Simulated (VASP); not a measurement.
# MnGa4 (Im-3m) in VASP: single point with BLYP+D3(BJ)

Aim: the single point of MnGa4 with BLYP+D3(BJ).

All numbers are computed with VASP 6.6.1; they aren't measurements. Logs are shortened: lines on timing, memory, paths and dates and some standing lists are left out, and cuts for length are marked.

### 1 The cell of the first run

Symmetry: Im-3m, No. 229, cubic system. Conventional cell: a = 5.556 Å, b = 5.556 Å, c = 5.556 Å, α = 90.00°, β = 90.00°, γ = 90.00°. Mn (site symmetry m-3m) has 8 Ga at 2.41 Å within 3.2 Å. Within 3.2 Å of Ga (site symmetry -3m) lie 2 Mn at 2.41 Å and 6 Ga at 2.78 Å.

### 2 Single point, BLYP+D3(BJ), collinear spin, ferromagnetic start

INCAR

```
PREC = Accurate
ENCUT = 520
EDIFF = 1E-6
ISMEAR = -1
SIGMA = 0.1
LREAL = False
LASPH = True
NELM = 150
ALGO = Normal
ISIF = 2
LWAVE = False
LCHARG = False
ISPIN = 2
MAGMOM = 4 0 0 0 0
LORBIT = 11
LMAXMIX = 4
GGA = B5
ALDAX = 1.0
AGGAX = 1.0
AGGAC = 1.0
ALDAC = 0.0
IVDW = 12
VDW_S6 = 1.0
VDW_S8 = 2.6996
VDW_A1 = 0.4298
VDW_A2 = 4.2359
NBANDS = 44
```

KPOINTS

```
Automatic mesh
0
Gamma
  8 8 8
```

POSCAR

```
MnGa4
1.0
   -2.7782376385      2.7782376385      2.7782376385
    2.7782376385     -2.7782376385      2.7782376385
    2.7782376385      2.7782376385     -2.7782376385
Mn Ga
1 4
Direct
    0.0000000000      0.0000000000      0.0000000000
    0.0000000000      0.0000000000      0.5000000000
    0.0000000000      0.5000000000      0.0000000000
    0.5000000000      0.0000000000      0.0000000000
    0.5000000000      0.5000000000      0.5000000000
```

Potentials or basis: VASP PAW PBE potentials, release 64 (Mn_pv, Ga_d).

Launch:

```bash
$ cat potpaw_PBE.64/Mn_pv/POTCAR potpaw_PBE.64/Ga_d/POTCAR > POTCAR
$ mpirun -np 1 vasp_std > vasp.out
```

OUTCAR:

```text
PREC = Accurate
   ENCUT = 520
   EDIFF = 1E-6
   ISMEAR = -1
   LREAL = False
   LASPH = True
   NELM = 150
   ISIF = 2
   ISPIN = 2
   LORBIT = 11
   GGA = B5
   IVDW = 12
 IVDW          = 12

 ion  position               nearest neighbor table
   1  0.000  0.000  0.000-   2 2.41   3 2.41   4 2.41   5 2.41   2 2.41   3 2.41   4 2.41   5 2.41

   2  0.000  0.000  0.500-   1 2.41   1 2.41   4 2.78   5 2.78   3 2.78   3 2.78   4 2.78   5 2.78

   3  0.000  0.500  0.000-   1 2.41   1 2.41   4 2.78   5 2.78   2 2.78   2 2.78   5 2.78   4 2.78

   4  0.500  0.000  0.000-   1 2.41   1 2.41   3 2.78   5 2.78   5 2.78   2 2.78   2 2.78   3 2.78

   5  0.500  0.500  0.500-   1 2.41   1 2.41   3 2.78   4 2.78   4 2.78   3 2.78   2 2.78   2 2.78

  LATTYP: Found a body centered cubic cell.
 ALAT       =     5.5564752770

  Lattice vectors:

 A1 = (  -2.7782376385,   2.7782376385,   2.7782376385)
 A2 = (   2.7782376385,  -2.7782376385,   2.7782376385)
 A3 = (   2.7782376385,   2.7782376385,  -2.7782376385)

Analysis of symmetry for initial positions (statically):
=====================================================================
 Subroutine PRICEL returns:
 Original cell was already a primitive cell.

 Routine SETGRP: Setting up the symmetry group for a
 body centered cubic supercell.

 Subroutine GETGRP returns: Found 48 space group operations
 (whereof 48 operations were pure point group operations)
 out of a pool of 48 trial point group operations.

The static configuration has the point symmetry O_h .

Analysis of symmetry for dynamics (positions and initial velocities):
=====================================================================
 Subroutine PRICEL returns:
 Original cell was already a primitive cell.

 Routine SETGRP: Setting up the symmetry group for a
 body centered cubic supercell.

 Subroutine GETGRP returns: Found 48 space group operations
 (whereof 48 operations were pure point group operations)
 out of a pool of 48 trial point group operations.

The dynamic configuration has the point symmetry O_h .

Analysis of structural, dynamic, and magnetic symmetry:
=====================================================================
 Subroutine PRICEL returns:
 Original cell was already a primitive cell.

 Routine SETGRP: Setting up the symmetry group for a
 body centered cubic supercell.

 Subroutine GETGRP returns: Found 48 space group operations
 (whereof 48 operations were pure point group operations)
 out of a pool of 48 trial point group operations.

The overall configuration has the point symmetry O_h .

 Subroutine INISYM returns: Found 48 space group operations
 (whereof 48 operations are pure point group operations),
 and found     1 'primitive' translations

----------------------------------------------------------------------------------------

                                     Primitive cell

  volume of cell :      85.7765

  direct lattice vectors                    reciprocal lattice vectors
    -2.778237638  2.778237638  2.778237638     0.000000000  0.179970206  0.179970206
     2.778237638 -2.778237638  2.778237638     0.179970206  0.000000000  0.179970206
     2.778237638  2.778237638 -2.778237638     0.179970206  0.179970206  0.000000000

  length of vectors
     4.812048745  4.812048745  4.812048745     0.254516306  0.254516306  0.254516306

  position of ions in fractional coordinates (direct lattice)
     0.000000000  0.000000000  0.000000000
     0.000000000  0.000000000  0.500000000
     0.000000000  0.500000000  0.000000000
     0.500000000  0.000000000  0.000000000
     0.500000000  0.500000000  0.500000000

  ion indices of the primitive-cell ions
   primitive index   ion index
                 1           1
                 2           2
                 3           3
                 4           4
                 5           5

----------------------------------------------------------------------------------------

 KPOINTS: Automatic mesh

Automatic generation of k-mesh.
 Grid dimensions read from file:
 generate k-points for:    8    8    8

 Generating k-lattice:

  Cartesian coordinates                     Fractional coordinates (reciprocal lattice)
     0.000000000  0.022496276  0.022496276     0.125000000  0.000000000  0.000000000
     0.022496276  0.000000000  0.022496276     0.000000000  0.125000000  0.000000000
     0.022496276  0.022496276  0.000000000     0.000000000  0.000000000  0.125000000

  Length of vectors
     0.031814538  0.031814538  0.031814538

  Shift w.r.t. Gamma in fractional coordinates (k-lattice)
     0.000000000  0.000000000  0.000000000

 Subroutine IBZKPT returns following result:
 ===========================================

 Found     29 irreducible k-points:

 Following reciprocal coordinates:
            Coordinates               Weight
  0.000000  0.000000  0.000000      1.000000
  0.125000  0.000000  0.000000     12.000000
  0.250000  0.000000  0.000000     12.000000
  0.375000  0.000000  0.000000     12.000000
  0.500000  0.000000  0.000000      6.000000
  0.125000  0.125000  0.000000     24.000000
[... 16 lines left out ...]
 -0.250000  0.250000  0.250000      6.000000
 -0.375000  0.375000  0.250000     24.000000
 [... further k-points ...]
   k-points           NKPTS =     29   k-points in BZ     NKDIM =     29   number of bands    NBANDS=     44
   number of dos      NEDOS =    301   number of ions     NIONS =      5
   total plane-waves  NPLWV =  46656
   dimension x,y,z NGX =    36 NGY =   36 NGZ =   36
   dimension x,y,z NGXF=    72 NGYF=   72 NGZF=   72
   ions per type =               1   4
   NGX,Y,Z   is equivalent  to a cutoff of  12.44, 12.44, 12.44 a.u.
   NGXF,Y,Z  is equivalent  to a cutoff of  24.87, 24.87, 24.87 a.u.
 SYSTEM =  unknown system
   PREC   = accura    normal or accurate (medium, high low for compatibility)
   ISTART =      0    job   : 0-new  1-cont  2-samecut
   ICHARG =      2    charge: 1-file 2-atom 10-const
   ISPIN  =      2    spin polarized calculation?
   LNONCOLLINEAR =      F non collinear calculations
   LSORBIT =      F    spin-orbit coupling
   LASPH  =      T    aspherical Exc in radial PAW
   ENCUT  =  520.0 eV  38.22 Ry    6.18 a.u.   8.95  8.95  8.95*2*pi/ulx,y,z
   NELM   =    150;   NELMIN=  2; NELMDL= -5     # of ELM steps
   EDIFF  = 0.1E-05   stopping-criterion for ELM
   LREAL  =      F    real-space projection
   EDIFFG = 0.1E-04   stopping-criterion for IOM
   NSW    =      0    number of steps for IOM
   IBRION =     -1    ionic relax: 0-MD 1-quasi-New 2-CG
   NFREE  =      0    steps in history (QN), initial steepest desc. (CG)
   ISIF   =      2    stress and relaxation
   ISYM   =      2    0-nonsym 1-usesym 2-fastsym
   POTIM  = 0.5000    time-step for ionic-motion
   TEBEG  =    0.0;   TEEND  =   0.0 temperature during run
   PSTRESS=    0.0 pullay stress
   NELECT =      65.0000    total number of electrons
   NUPDOWN=      -1.0000    fix difference up-down
   EMIN   =  10.00;   EMAX   =-10.00  energy-range for DOS
   EFERMI =   0.00;   METHOD = LEGACY
   ISMEAR =    -1;   SIGMA  =   0.10  broadening in eV -4-tet -1-fermi 0-gaus
   EFERMI_NEDOS =   21; number of points for ismear=-14 and -15
   IALGO  =     38    algorithm
   IMIX   =      4    mixing-type and parameters
     AMIX     =   0.40;   BMIX     =  1.00
     AMIX_MAG =   1.60;   BMIX_MAG =  1.00
  volume/ion in A,a.u.               =      17.16       115.77
  Fermi-wavevector in a.u.,A,eV,Ry     =   1.492531  2.820474 30.308983  2.227647
  Thomas-Fermi vector in A             =   2.605047
   LORBIT       =     11    0 simple, 1 ext, 2 COOP (PROOUT), +10 PAW based schemes
   GGA     = B5    functional components
   LHFCALC =     F    Hartree Fock is set to
   AEXX    =    0.0000 exact exchange contribution
   IVDW    =    12    specifies the selected vdW correction
   LEPSILON=     F    determine dielectric tensor
   LRPA    =     F    only Hartree local field effects (RPA)
 spin polarized calculation
  energy-cutoff  :      520.00
  volume of cell :       85.78
 maximum number of plane-waves:      2334
   NGX = 17   NGY = 17   NGZ = 17

 number of electron      64.9999944 magnetization       0.5603459

 Free energy of the ion-electron system (eV)
  ---------------------------------------------------
  ext. energy  EPLUGINS =         0.00000000
  ---------------------------------------------------
  free energy    TOTEN  =       -17.25036704 eV

  energy without entropy =      -17.17577181  energy(sigma->0) =      -17.21306943

 E-fermi :   6.7057     XC(G=0): -10.6784

 val. band max:        6.6847539417   @ k =  -0.3750   0.3750   0.3750
 cond. band min:       6.7083332579   @ k =  -0.3750   0.5000   0.2500
 fundamental gap:      0.0235793162
 Fermi energy:         6.7057006008

 spin component 1

 k-point     1 :       0.0000    0.0000    0.0000
  band No.  band energies     occupation
      1     -41.4288      1.00000
      2     -41.4288      1.00000
      3     -41.4288      1.00000
      4      -8.7478      1.00000
      5      -8.7478      1.00000
      6      -8.6445      1.00000
[... 36 lines left out ...]
     43      14.2358      0.00000
     44      14.2358      0.00000

 k-point     2 :       0.1250    0.0000    0.0000
  band No.  band energies     occupation
      1     -41.4289      1.00000
      2     -41.4288      1.00000
      3     -41.4288      1.00000
      4      -8.7394      1.00000
      5      -8.7297      1.00000
      6      -8.6330      1.00000
[... 36 lines left out ...]
     43      13.5570      0.00000
     44      14.4212      0.00000

 k-point     3 :       0.2500    0.0000    0.0000
  band No.  band energies     occupation
      1     -41.4293      1.00000
      2     -41.4290      1.00000
      3     -41.4288      1.00000
      4      -8.7165      1.00000
      5      -8.6784      1.00000
      6      -8.6057      1.00000
[... 976 lines left out ...]
     43      15.1895      0.00000
     44      15.6302      0.00000

 k-point    24 :      -0.3750    0.3750    0.2500
  band No.  band energies     occupation
      1     -41.4296      1.00000
      2     -41.4294      1.00000
      3     -41.4293      1.00000
      4      -8.7076      1.00000
      5      -8.6459      1.00000
      6      -8.6318      1.00000
[... 36 lines left out ...]
     43      16.3356      0.00000
     44      16.4095      0.00000

 [... further k-points ...]

 spin component 2

 k-point     1 :       0.0000    0.0000    0.0000
  band No.  band energies     occupation
      1     -40.8006      1.00000
      2     -40.8006      1.00000
      3     -40.8006      1.00000
      4      -8.7496      1.00000
      5      -8.7496      1.00000
      6      -8.6469      1.00000
[... 36 lines left out ...]
     43      14.2321      0.00000
     44      14.2321      0.00000

 k-point     2 :       0.1250    0.0000    0.0000
  band No.  band energies     occupation
      1     -40.8007      1.00000
      2     -40.8006      1.00000
      3     -40.8006      1.00000
      4      -8.7413      1.00000
      5      -8.7313      1.00000
      6      -8.6356      1.00000
[... 36 lines left out ...]
     43      13.5758      0.00000
     44      14.4195      0.00000

 k-point     3 :       0.2500    0.0000    0.0000
  band No.  band energies     occupation
      1     -40.8011      1.00000
      2     -40.8008      1.00000
      3     -40.8006      1.00000
      4      -8.7185      1.00000
      5      -8.6795      1.00000
      6      -8.6085      1.00000
[... 976 lines left out ...]
     43      15.2785      0.00000
     44      15.6410      0.00000

 k-point    24 :      -0.3750    0.3750    0.2500
  band No.  band energies     occupation
      1     -40.8015      1.00000
      2     -40.8013      1.00000
      3     -40.8011      1.00000
      4      -8.7102      1.00000
      5      -8.6485      1.00000
      6      -8.6344      1.00000
[... 36 lines left out ...]
     43      16.3563      0.00000
     44      16.4520      0.00000

 [... further k-points ...]

------------------------ aborting loop because EDIFF is reached ----------------------------------------

 Edisp (eV)   -3.70689

 E8    (eV) :    -2.8128

  FORCE on cell =-STRESS in cart. coord.  units (eV):
  Direction    XX          YY          ZZ          XY          YZ          ZX
  --------------------------------------------------------------------------------------
  -------------------------------------------------------------------------------------
  Total       0.13801     0.13801     0.13801    -0.00000    -0.00000     0.00000
  in kB       2.57785     2.57785     2.57785    -0.00000    -0.00000     0.00000
  external pressure =        2.58 kB  Pullay stress =        0.00 kB

 VOLUME and BASIS-vectors are now :
 -----------------------------------------------------------------------------
  energy-cutoff  :      520.00
  volume of cell :       85.78
      direct lattice vectors                 reciprocal lattice vectors
    -2.778237638  2.778237638  2.778237638     0.000000000  0.179970206  0.179970206
     2.778237638 -2.778237638  2.778237638     0.179970206  0.000000000  0.179970206
     2.778237638  2.778237638 -2.778237638     0.179970206  0.179970206  0.000000000

 POSITION                                       TOTAL-FORCE (eV/Angst)
 -----------------------------------------------------------------------------------
      0.00000      0.00000      0.00000        -0.000000      0.000000      0.000000
      1.38912      1.38912     -1.38912         0.000000     -0.000000     -0.000000
      1.38912     -1.38912      1.38912         0.000000     -0.000000     -0.000000
     -1.38912      1.38912      1.38912         0.000000      0.000000      0.000000
      1.38912      1.38912      1.38912        -0.000000      0.000000     -0.000000
 -----------------------------------------------------------------------------------
    total drift:                               -0.000000     -0.000000      0.000000

  FREE ENERGIE OF THE ION-ELECTRON SYSTEM (eV)
  ---------------------------------------------------
  free  energy   TOTEN  =       -20.9572555708 eV

  energy  without entropy=      -20.8826603390  energy(sigma->0) =      -20.91995795

 total charge

# of ion       s       p       d       tot
------------------------------------------
    1        0.330   6.352   5.359  12.041
    2        0.974   0.757   9.973  11.705
    3        0.974   0.757   9.973  11.705
    4        0.974   0.757   9.973  11.705
    5        0.974   0.757   9.973  11.705
--------------------------------------------------
tot          4.228   9.382  45.251  58.861

 magnetization (x)

# of ion       s       p       d       tot
------------------------------------------
    1        0.002   0.001   0.590   0.592
    2       -0.006  -0.005  -0.001  -0.012
    3       -0.006  -0.005  -0.001  -0.012
    4       -0.006  -0.005  -0.001  -0.012
    5       -0.006  -0.005  -0.001  -0.012
--------------------------------------------------
tot         -0.022  -0.021   0.587   0.544
```

Wall time 4.3 min (1 thread of AMD EPYC 7R43 (Zen 3), shared host); peak memory 0.31 GiB.

Results:

| Item | Value |
| --- | --- |
| Free energy | -20.9573 eV |
| Pressure | 0.3 GPa |
| Net moment | 0.56 μB per cell |
| Site moments | Mn +0.59; Ga -0.01 μB |
| Valence electrons inside the program's atomic spheres | Mn 12.04; Ga 11.71 |
| Dispersion energy per atom | -0.741 eV |

Levels at points of the mesh, in eV from the Fermi level:
Spin up:
```tsv
k point	band 31	band 32	band 33	band 34	band 35	band 36
(0.00, 0.00, 0.00)	-1.43	-1.43	-1.10	-1.10	-1.10	1.25
(0.50, 0.00, 0.00)	-1.88	-1.82	0.34	0.40	1.13	2.57
(0.50, 0.50, 0.50)	-2.43	-2.43	-0.24	-0.24	1.99	3.49
```
Spin down:
| k point | band 28 | band 29 | band 30 | band 31 | band 32 | band 33 | band 34 | band 35 | band 36 | band 37 |
| --- | --- | --- | --- | --- | --- | --- | --- | --- | --- | --- |
| (0.00, 0.00, 0.00) | -1.81 | -1.81 | -1.81 | -1.08 | -1.08 | -1.08 | -0.76 | -0.76 | 1.53 | 1.53 |
| (0.50, 0.00, 0.00) | -3.26 | -2.24 | -1.81 | -1.47 | -1.27 | 0.71 | 0.79 | 1.15 | 2.57 | 2.86 |
| (0.50, 0.50, 0.50) | -4.69 | -4.69 | -2.20 | -2.20 | -2.20 | 0.47 | 0.47 | 1.98 | 3.60 | 3.60 |

Caveat: the PAW data sets were made with another functional, which shifts forces and pressure a little.
